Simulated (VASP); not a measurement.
# TaRu in VASP: a series of runs

One slab, TaRu, is run at these levels: PBEsol, RPBE, revPBE, BLYP; tasks: work function.

Everything below comes from runs of VASP 6.6.1. Logs are shortened: lines on timing, memory, paths and dates and some standing lists are left out, and cuts for length are marked.

## Step 1: Starting point

The cell holds a slab with vacuum, 8 atoms: a = 3.187 Å, b = 3.187 Å, c = 26.154 Å, α = 90.00°, β = 90.00°, γ = 90.00°.

## Step 2: Work function, PBEsol

Input file INCAR:

```
PREC = Accurate
ENCUT = 520
EDIFF = 1E-6
ISMEAR = -1
SIGMA = 0.05
LREAL = F
LASPH = T
NELM = 100
ALGO = Fast
ISIF = 2
LWAVE = F
LCHARG = T
LDIPOL = T
IDIPOL = 3
DIPOL = 0.5 0.5 0.500
GGA = PS
LELF = T
LVHAR = T
LVACPOTAV = T
```

Input file KPOINTS:

```
Automatic mesh
0
Gamma
  6 6 1
```

Input file POSCAR:

```
TaRu
1.0
    3.1870000000      0.0000000000      0.0000000000
    0.0000000000      3.1870000000      0.0000000000
    0.0000000000      0.0000000000     26.1545000000
Ta Ru
4 4
Direct
    0.5000000000      0.5000000000      0.2867575369
    0.5000000000      0.5000000000      0.4086103730
    0.5000000000      0.5000000000      0.5304632090
    0.5000000000      0.5000000000      0.6523160450
    0.0000000000      0.0000000000      0.3476839550
    0.0000000000      0.0000000000      0.4695367910
    0.0000000000      0.0000000000      0.5913896270
    0.0000000000      0.0000000000      0.7132424631
```

Potentials or basis: VASP PAW PBE potentials, release 64 (Ta_pv, Ru_pv).

Started as:

```console
cat potpaw_PBE.64/Ta_pv/POTCAR potpaw_PBE.64/Ru_pv/POTCAR > POTCAR
mpirun -np 1 vasp_std > vasp.out
```

OUTCAR:

```text
PREC = Accurate
   ENCUT = 520
   EDIFF = 1E-6
   ISMEAR = -1
   LREAL = F
   LASPH = T
   NELM = 100
   ISIF = 2
   GGA = PS

 ion  position               nearest neighbor table
   1  0.500  0.500  0.287-   5 2.76   5 2.76   5 2.76   5 2.76   2 3.19
   2  0.500  0.500  0.409-   5 2.76   6 2.76   5 2.76   6 2.76   5 2.76   6 2.76   5 2.76   6 2.76
                             3 3.19   1 3.19
   3  0.500  0.500  0.530-   6 2.76   6 2.76   6 2.76   6 2.76   7 2.76   7 2.76   7 2.76   7 2.76
                             2 3.19   4 3.19
   4  0.500  0.500  0.652-   7 2.76   7 2.76   7 2.76   7 2.76   8 2.76   8 2.76   8 2.76   8 2.76
                             3 3.19
   5  0.000  0.000  0.348-   2 2.76   2 2.76   2 2.76   2 2.76   1 2.76   1 2.76   1 2.76   1 2.76
                             6 3.19
   6  0.000  0.000  0.470-   3 2.76   3 2.76   3 2.76   3 2.76   2 2.76   2 2.76   2 2.76   2 2.76
                             7 3.19   5 3.19
   7  0.000  0.000  0.591-   3 2.76   4 2.76   3 2.76   4 2.76   3 2.76   4 2.76   3 2.76   4 2.76
                             6 3.19   8 3.19
   8  0.000  0.000  0.713-   4 2.76   4 2.76   4 2.76   4 2.76   7 3.19

  LATTYP: Found a simple tetragonal cell.
 ALAT       =     3.1870000000
 C/A-ratio  =     8.2066206464

  Lattice vectors:

 A1 = (   3.1870000000,   0.0000000000,   0.0000000000)
 A2 = (   0.0000000000,   3.1870000000,   0.0000000000)
 A3 = (   0.0000000000,   0.0000000000,  26.1545000000)

Analysis of symmetry for initial positions (statically):
=====================================================================
 Subroutine PRICEL returns:
 Original cell was already a primitive cell.

 Routine SETGRP: Setting up the symmetry group for a
 simple tetragonal supercell.

 Subroutine GETGRP returns: Found  8 space group operations
 (whereof  8 operations were pure point group operations)
 out of a pool of 16 trial point group operations.

The static configuration has the point symmetry C_4v.

Analysis of symmetry for dynamics (positions and initial velocities):
=====================================================================
 Subroutine PRICEL returns:
 Original cell was already a primitive cell.

 Routine SETGRP: Setting up the symmetry group for a
 simple tetragonal supercell.

 Subroutine GETGRP returns: Found  8 space group operations
 (whereof  8 operations were pure point group operations)
 out of a pool of 16 trial point group operations.

The dynamic configuration has the point symmetry C_4v.

 Subroutine INISYM returns: Found  8 space group operations
 (whereof  8 operations are pure point group operations),
 and found     1 'primitive' translations

----------------------------------------------------------------------------------------

                                     Primitive cell

  volume of cell :     265.6504

  direct lattice vectors                    reciprocal lattice vectors
     3.187000000  0.000000000  0.000000000     0.313774710  0.000000000  0.000000000
     0.000000000  3.187000000  0.000000000     0.000000000  0.313774710  0.000000000
     0.000000000  0.000000000 26.154500000     0.000000000  0.000000000  0.038234338

  length of vectors
     3.187000000  3.187000000 26.154500000     0.313774710  0.313774710  0.038234338

  position of ions in fractional coordinates (direct lattice)
     0.500000000  0.500000000  0.286757537
     0.500000000  0.500000000  0.408610373
     0.500000000  0.500000000  0.530463209
     0.500000000  0.500000000  0.652316045
     0.000000000  0.000000000  0.347683955
     0.000000000  0.000000000  0.469536791
     0.000000000  0.000000000  0.591389627
     0.000000000  0.000000000  0.713242463

  ion indices of the primitive-cell ions
   primitive index   ion index
                 1           1
                 2           2
                 3           3
                 4           4
                 5           5
                 6           6
                 7           7
                 8           8

----------------------------------------------------------------------------------------

 KPOINTS: Automatic mesh

Automatic generation of k-mesh.
 Grid dimensions read from file:
 generate k-points for:    6    6    1

 Generating k-lattice:

  Cartesian coordinates                     Fractional coordinates (reciprocal lattice)
     0.052295785  0.000000000  0.000000000     0.166666667  0.000000000  0.000000000
     0.000000000  0.052295785  0.000000000     0.000000000  0.166666667  0.000000000
     0.000000000  0.000000000  0.038234338     0.000000000  0.000000000  1.000000000

  Length of vectors
     0.052295785  0.052295785  0.038234338

  Shift w.r.t. Gamma in fractional coordinates (k-lattice)
     0.000000000  0.000000000  0.000000000

 Subroutine IBZKPT returns following result:
 ===========================================

 Found     10 irreducible k-points:

 Following reciprocal coordinates:
            Coordinates               Weight
  0.000000  0.000000  0.000000      1.000000
  0.166667  0.000000  0.000000      4.000000
  0.333333  0.000000  0.000000      4.000000
  0.500000  0.000000  0.000000      2.000000
  0.166667  0.166667  0.000000      4.000000
  0.333333  0.166667  0.000000      8.000000
  0.500000  0.166667  0.000000      4.000000
  0.333333  0.333333  0.000000      4.000000
  0.500000  0.333333  0.000000      4.000000
  0.500000  0.500000  0.000000      1.000000
   k-points           NKPTS =     10   k-points in BZ     NKDIM =     10   number of bands    NBANDS=     60
   number of dos      NEDOS =    301   number of ions     NIONS =      8
   total plane-waves  NPLWV = 112896
   dimension x,y,z NGX =    24 NGY =   24 NGZ =  196
   dimension x,y,z NGXF=    48 NGYF=   48 NGZF=  392
   ions per type =               4   4
   NGX,Y,Z   is equivalent  to a cutoff of  12.52, 12.52, 12.46 a.u.
   NGXF,Y,Z  is equivalent  to a cutoff of  25.04, 25.04, 24.92 a.u.
 SYSTEM =  unknown system
   PREC   = accura    normal or accurate (medium, high low for compatibility)
   ISTART =      0    job   : 0-new  1-cont  2-samecut
   ICHARG =      2    charge: 1-file 2-atom 10-const
   ISPIN  =      1    spin polarized calculation?
   LNONCOLLINEAR =      F non collinear calculations
   LSORBIT =      F    spin-orbit coupling
   LASPH  =      T    aspherical Exc in radial PAW
   ENCUT  =  520.0 eV  38.22 Ry    6.18 a.u.   5.93  5.93 48.63*2*pi/ulx,y,z
   NELM   =    100;   NELMIN=  2; NELMDL= -5     # of ELM steps
   EDIFF  = 0.1E-05   stopping-criterion for ELM
   LREAL  =      F    real-space projection
   EDIFFG = 0.1E-04   stopping-criterion for IOM
   NSW    =      0    number of steps for IOM
   IBRION =     -1    ionic relax: 0-MD 1-quasi-New 2-CG
   NFREE  =      0    steps in history (QN), initial steepest desc. (CG)
   ISIF   =      2    stress and relaxation
   ISYM   =      2    0-nonsym 1-usesym 2-fastsym
   POTIM  = 0.5000    time-step for ionic-motion
   TEBEG  =    0.0;   TEEND  =   0.0 temperature during run
   PSTRESS=    0.0 pullay stress
   NELECT =     100.0000    total number of electrons
   NUPDOWN=      -1.0000    fix difference up-down
   EMIN   =  10.00;   EMAX   =-10.00  energy-range for DOS
   EFERMI =   0.00;   METHOD = LEGACY
   ISMEAR =    -1;   SIGMA  =   0.05  broadening in eV -4-tet -1-fermi 0-gaus
   EFERMI_NEDOS =   21; number of points for ismear=-14 and -15
   IALGO  =     68    algorithm
   IMIX   =      4    mixing-type and parameters
     AMIX     =   0.40;   BMIX     =  1.00
     AMIX_MAG =   1.60;   BMIX_MAG =  1.00
  volume/ion in A,a.u.               =      33.21       224.09
  Fermi-wavevector in a.u.,A,eV,Ry     =   1.182056  2.233762 19.010821  1.397256
  Thomas-Fermi vector in A             =   2.318317
   LORBIT       =      0    0 simple, 1 ext, 2 COOP (PROOUT), +10 PAW based schemes
   GGA     = PS    functional components
   LHFCALC =     F    Hartree Fock is set to
   AEXX    =    0.0000 exact exchange contribution
   IVDW    =     0    specifies the selected vdW correction
   LEPSILON=     F    determine dielectric tensor
   LRPA    =     F    only Hartree local field effects (RPA)
 non-spin polarized calculation
 RMM-DIIS sequential band-by-band and
  energy-cutoff  :      520.00
  volume of cell :      265.65
 maximum number of plane-waves:      7248
 NGX is ok and might be reduce to    24
   NGX = 11   NGY = 11   NGZ = 97

 number of electron     100.0000000 magnetization

 dipolmoment           0.000000      0.000000      0.001294 electrons x Angstroem

 number of electron      99.9999984 magnetization

 dipolmoment           0.000000      0.000000     -0.026731 electrons x Angstroem

 Free energy of the ion-electron system (eV)
  ---------------------------------------------------
  ext. energy  EPLUGINS =         0.00000000
  ---------------------------------------------------
  free energy    TOTEN  =       -88.43226285 eV

  energy without entropy =      -88.34091218  energy(sigma->0) =      -88.38658751

 E-fermi :   2.1994     XC(G=0):  -7.3763

 val. band max:        2.1556491485   @ k =   0.3333   0.0000   0.0000
 cond. band min:       2.2009642542   @ k =   0.5000   0.3333   0.0000
 fundamental gap:      0.0453151057
 Fermi energy:         2.1994331715

 k-point     1 :       0.0000    0.0000    0.0000
  band No.  band energies     occupation
      1     -40.9627      2.00000
      2     -40.8991      2.00000
      3     -40.8715      2.00000
      4     -40.8715      2.00000
      5     -40.8660      2.00000
      6     -40.8468      2.00000
[... 52 lines left out ...]
     59       3.4741      0.00000
     60       3.5512      0.00000

 k-point     2 :       0.1667    0.0000    0.0000
  band No.  band energies     occupation
      1     -40.9639      2.00000
      2     -40.9012      2.00000
      3     -40.8940      2.00000
      4     -40.8740      2.00000
      5     -40.8679      2.00000
      6     -40.8637      2.00000
[... 501 lines left out ...]
      4     -40.9428      2.00000
      5     -40.9428      2.00000
      6     -40.8759      2.00000
[... 52 lines left out ...]
     59       4.2699      0.00000
     60       4.2699      0.00000

------------------------ aborting loop because EDIFF is reached ----------------------------------------

  FORCE on cell =-STRESS in cart. coord.  units (eV):
  Direction    XX          YY          ZZ          XY          YZ          ZX
  --------------------------------------------------------------------------------------
  -------------------------------------------------------------------------------------
  Total      -15.9611682    -15.9611682    -13.0386420      0.0000000      0.0000000     -0.0000000
  in kB      -96.2641784    -96.2641784    -78.6379885      0.0000000      0.0000000     -0.0000000
  external PRESSURE =     -90.3887818 kB  Pullay stress =       0.0000000 kB

 VOLUME and BASIS-vectors are now :
 -----------------------------------------------------------------------------
  energy-cutoff  :      520.00
  volume of cell :      265.65
      direct lattice vectors                 reciprocal lattice vectors
     3.187000000  0.000000000  0.000000000     0.313774710  0.000000000  0.000000000
     0.000000000  3.187000000  0.000000000     0.000000000  0.313774710  0.000000000
     0.000000000  0.000000000 26.154500000     0.000000000  0.000000000  0.038234338

 POSITION                                       TOTAL-FORCE (eV/Angst)
 -----------------------------------------------------------------------------------
      1.59350      1.59350      7.50000        -0.000000      0.000000      1.310456
      1.59350      1.59350     10.68700        -0.000000      0.000000     -0.401389
      1.59350      1.59350     13.87400        -0.000000      0.000000      0.120359
      1.59350      1.59350     17.06100        -0.000000     -0.000000      2.669250
      0.00000      0.00000      9.09350        -0.000000     -0.000000     -0.197105
      0.00000      0.00000     12.28050         0.000000      0.000000     -0.192030
      0.00000      0.00000     15.46750        -0.000000      0.000000     -0.056530
      0.00000      0.00000     18.65450        -0.000000      0.000000     -3.253010
 -----------------------------------------------------------------------------------
    total drift:                                0.000000      0.000000      0.000296

  FREE ENERGIE OF THE ION-ELECTRON SYSTEM (eV)
  ---------------------------------------------------
  free  energy   TOTEN  =       -88.4322628519 eV

  energy  without entropy=      -88.3409121762  energy(sigma->0) =      -88.38658751

 vacuum level on the upper side and lower side of the slab         6.379         6.855
```

Run time: 5.5 min. Hardware: 1 thread of AMD EPYC 9R45 (Zen 5), shared host; peak memory 0.37 GiB.

Results:

```yaml
Free_energy: -88.4323 eV
Largest_force: 3.253 eV/Å
Band_gap_on_the_k_mesh: none (metal or under the smearing width)
Work_function_of_the_upper_face: 4.18 eV
Work_function_of_the_lower_face: 4.66 eV
```

Forces in eV/Å, atoms in the order of the input:
```
Ta   0.000  0.000  1.310
Ta   0.000  0.000 -0.401
Ta   0.000  0.000  0.120
Ta   0.000  0.000  2.669
Ru   0.000  0.000 -0.197
Ru   0.000  0.000 -0.192
Ru   0.000  0.000 -0.057
Ru   0.000  0.000 -3.253
```

Levels at points of the mesh, in eV from the Fermi level:
| k point | band 46 | band 47 | band 48 | band 49 | band 50 | band 51 | band 52 | band 53 | band 54 | band 55 |
| --- | --- | --- | --- | --- | --- | --- | --- | --- | --- | --- |
| (0.00, 0.00, 0.00) | -1.48 | -1.09 | -1.09 | -0.82 | -0.39 | -0.33 | -0.10 | 0.17 | 0.36 | 0.36 |
| (0.50, 0.00, 0.00) | -1.08 | -0.89 | -0.63 | -0.42 | -0.38 | -0.05 | 0.01 | 0.35 | 0.61 | 0.61 |
| (0.50, 0.50, 0.00) | -0.37 | -0.32 | -0.28 | -0.16 | -0.12 | 0.09 | 0.19 | 0.36 | 0.82 | 1.68 |

Caveat: the PAW data sets were made with another functional, which shifts forces and pressure a little. Spin-orbit coupling is left out, which matters for the levels of Ta.

## Step 3: Work function, RPBE

Edit INCAR of step 2 so:

```diff
@@ -15,3 +15,3 @@
 DIPOL = 0.5 0.5 0.500
-GGA = PS
+GGA = RP
 LELF = T
```

KPOINTS is that of step 2.

POSCAR is that of step 2.

Potentials or basis: VASP PAW PBE potentials, release 64 (Ta_pv, Ru_pv).

Started as:

```console
cat potpaw_PBE.64/Ta_pv/POTCAR potpaw_PBE.64/Ru_pv/POTCAR > POTCAR
mpirun -np 1 vasp_std > vasp.out
```

OUTCAR:

```text
PREC = Accurate
   ENCUT = 520
   EDIFF = 1E-6
   ISMEAR = -1
   LREAL = F
   LASPH = T
   NELM = 100
   ISIF = 2
   GGA = RP

 ion  position               nearest neighbor table
   1  0.500  0.500  0.287-   5 2.76   5 2.76   5 2.76   5 2.76   2 3.19
   2  0.500  0.500  0.409-   5 2.76   6 2.76   5 2.76   6 2.76   5 2.76   6 2.76   5 2.76   6 2.76
                             3 3.19   1 3.19
   3  0.500  0.500  0.530-   6 2.76   6 2.76   6 2.76   6 2.76   7 2.76   7 2.76   7 2.76   7 2.76
                             2 3.19   4 3.19
   4  0.500  0.500  0.652-   7 2.76   7 2.76   7 2.76   7 2.76   8 2.76   8 2.76   8 2.76   8 2.76
[... 842 lines left out ...]
  in kB      -41.3842383    -41.3842383    -29.9442897      0.0000000     -0.0000000      0.0000000
  external PRESSURE =     -37.5709221 kB  Pullay stress =       0.0000000 kB

 VOLUME and BASIS-vectors are now :
 -----------------------------------------------------------------------------
  energy-cutoff  :      520.00
  volume of cell :      265.65
      direct lattice vectors                 reciprocal lattice vectors
     3.187000000  0.000000000  0.000000000     0.313774710  0.000000000  0.000000000
     0.000000000  3.187000000  0.000000000     0.000000000  0.313774710  0.000000000
     0.000000000  0.000000000 26.154500000     0.000000000  0.000000000  0.038234338

 POSITION                                       TOTAL-FORCE (eV/Angst)
 -----------------------------------------------------------------------------------
      1.59350      1.59350      7.50000        -0.000000     -0.000000      0.581865
      1.59350      1.59350     10.68700        -0.000000     -0.000000     -0.411747
      1.59350      1.59350     13.87400        -0.000000      0.000000      0.120267
      1.59350      1.59350     17.06100        -0.000000      0.000000      2.716069
      0.00000      0.00000      9.09350         0.000000      0.000000     -0.200515
      0.00000      0.00000     12.28050        -0.000000      0.000000     -0.185281
      0.00000      0.00000     15.46750        -0.000000      0.000000     -0.041464
      0.00000      0.00000     18.65450         0.000000      0.000000     -2.579194
 -----------------------------------------------------------------------------------
    total drift:                                0.000000      0.000000     -0.000085

  FREE ENERGIE OF THE ION-ELECTRON SYSTEM (eV)
  ---------------------------------------------------
  free  energy   TOTEN  =       -78.4108739042 eV

  energy  without entropy=      -78.3198932980  energy(sigma->0) =      -78.36538360

 vacuum level on the upper side and lower side of the slab         6.337         6.915
```

OSZICAR:

```text
N       E                     dE             d eps       ncg     rms          rms(c)
DAV:   1     0.104976968774E+04    0.10498E+04   -0.59693E+04  1480   0.159E+03
DAV:   2    -0.423333488766E+02   -0.10921E+04   -0.10674E+04  1328   0.476E+02
DAV:   3    -0.824499626596E+02   -0.40117E+02   -0.38947E+02  1508   0.831E+01
[... 35 lines left out ...]
RMM:  39    -0.784108690345E+02   -0.38150E-05   -0.26908E-06   877   0.355E-03    0.832E-03
RMM:  40    -0.784108701005E+02   -0.10660E-05   -0.10067E-06   760   0.253E-03    0.381E-03
RMM:  41    -0.784108716484E+02   -0.15479E-05   -0.16138E-06   841   0.329E-03    0.287E-03
RMM:  42    -0.784108732443E+02   -0.15958E-05   -0.40013E-07   701   0.181E-03    0.135E-03
RMM:  43    -0.784108739042E+02   -0.65992E-06   -0.20218E-07   482   0.104E-03
   1 F= -.78410874E+02 E0= -.78365384E+02  d E =-.909806E-01
```

stdout:

```text
POSCAR found type information on POSCAR TaRu
 POSCAR found :  2 types and       8 ions
 scaLAPACK will be used
 -----------------------------------------------------------------------------
[... 23 lines left out ...]
|     Did not find any points to average over, which means that no vacuum     |
|     field-free region was found. Please increase the size of  your cell     |
|     in the dimension of the dipole correction to obtain accurate            |
|     workfunction values.                                                    |
|                                                                             |
 -----------------------------------------------------------------------------
```

Wall time 5.1 min (1 thread of AMD EPYC 9R45 (Zen 5), shared host); peak memory 0.37 GiB.

Results:

```
Free energy                     : -78.4109 eV
Largest force                   : 2.716 eV/Å
Band gap on the k mesh          : none (metal or under the smearing width)
Work function of the upper face : 3.88 eV
Work function of the lower face : 4.46 eV
```

Forces on the atoms (eV/Å):
```
Ta   0.000  0.000  0.582
Ta   0.000  0.000 -0.412
Ta   0.000  0.000  0.120
Ta   0.000  0.000  2.716
Ru   0.000  0.000 -0.201
Ru   0.000  0.000 -0.185
Ru   0.000  0.000 -0.041
Ru   0.000  0.000 -2.579
```

Levels at points of the mesh, in eV from the Fermi level:
```
           k point  band 48  band 49  band 50  band 51  band 52  band 53
(0.00, 0.00, 0.00)    -1.12    -0.82    -0.38    -0.36    -0.09     0.17
(0.50, 0.00, 0.00)    -0.64    -0.44    -0.38    -0.04     0.02     0.35
(0.50, 0.50, 0.00)    -0.28    -0.17    -0.13     0.09     0.20     0.36
```

Caveat: the PAW data sets were made with another functional, which shifts forces and pressure a little. Spin-orbit coupling is left out, which matters for the levels of Ta.

(Part 1 of 3 ends here.)
